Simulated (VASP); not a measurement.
## CsMg3: relaxation of cell and atoms with optB88-vdW

The system is CsMg3.

```
CELL_PARAMETERS angstrom
3.75260 0.00000 0.00000
0.00000 4.90076 0.00000
0.00000 0.00000 8.43452
ATOMIC_POSITIONS crystal
Cs 0.50000 0.00000 0.13759
Mg 0.50000 0.50000 0.74904
Mg 0.00000 0.50000 0.44918
Mg 0.00000 0.00000 0.66419
```

The cell comes from a database or a generator and needn't be the stable form of this composition.

```
Program                : VASP 6.6.1
Task                   : relaxation of cell and atoms
Functional             : optB88-vdW
Potentials or basis    : VASP PAW PBE potentials, release 64 (Cs_sv, Mg)
Cutoff                 : 600 eV
k mesh                 : 5 × 5 × 3
Occupations            : fermi-dirac, width 0.05 eV
Spin                   : no spin polarisation
Further INCAR settings : ALGO = Normal; EDIFF = 1e-07; IBRION = 2; EDIFFG = -0.02; NSW = 60; ISIF = 3
```

```json
{
  "Relaxed volume": "37.32 Å³/atom",
  "Relaxed cell": "a = 3.653 Å, b = 5.094 Å, c = 8.023 Å, α = 90.00°, β = 90.00°, γ = 90.00°",
  "Space group after relaxing (to 0.05 Å)": "Pmm2 (No. 25)",
  "Energy gained by relaxing": "8.7 meV/atom",
  "Ionic steps": "14",
  "Pressure after relaxing": "0.0 GPa",
  "Largest force after relaxing": "0.005 eV/Å",
  "Band gap on the k mesh": "none (metal or under the smearing width)"
}
```

Forces in eV/Å, atoms in the order of the input:
```
Cs   0.000  0.000 -0.004
Mg   0.000  0.000 -0.005
Mg   0.000  0.000  0.005
Mg   0.000  0.000  0.005
```

Stress tensor (GPa, compression positive):
```
-0.04  0.00  0.00
 0.00  0.05  0.00
 0.00  0.00 -0.02
```

Step by step:
```csv
step,energy change (eV),largest force (eV/Å),pressure (GPa),volume (Å³)
1,0.0000,0.0949,-0.25,155.12
2,-0.0124,0.0716,-0.19,153.77
3,-0.0243,0.0288,-0.03,150.89
4,-0.0243,0.0288,-0.02,150.75
5,-0.0260,0.0264,0.00,150.42
6,-0.0302,0.0270,0.05,149.41
7,-0.0305,0.0760,0.20,147.29
8,-0.0322,0.0443,0.12,148.43
9,-0.0323,0.0499,0.13,148.22
10,-0.0332,0.0533,-0.06,149.94
11,-0.0333,0.0527,-0.02,149.54
12,-0.0338,0.0401,-0.01,149.49
13,-0.0344,0.0084,0.00,149.35
14,-0.0346,0.0051,-0.01,149.30
```

Final structure:
```
Cs Mg
1.0
     3.65315    0.00000    0.00000
     0.00000    5.09402    0.00000
     0.00000    0.00000    8.02280
Cs Mg
1 3
Direct
  0.50000 0.00000 0.13784
  0.50000 0.50000 0.75289
  0.00000 0.50000 0.44702
  0.00000 0.00000 0.66225
```

Levels at points of the mesh, in eV from the Fermi level:
```csv
k point,band 5,band 6,band 7,band 8,band 9,band 10,band 11
"(0.00, 0.00, 0.00)",-5.46,-2.11,-1.09,-0.11,0.56,1.74,1.89
```

It took 16 min on 1 thread of Intel(R) Xeon(R) 6975P-C (Granite Rapids), with other jobs on the host, peak memory 0.71 GiB.

Caveat: the PAW data sets were made with another functional, which shifts forces and pressure a little. The run has no spin-orbit coupling, so splittings on Cs are missing.
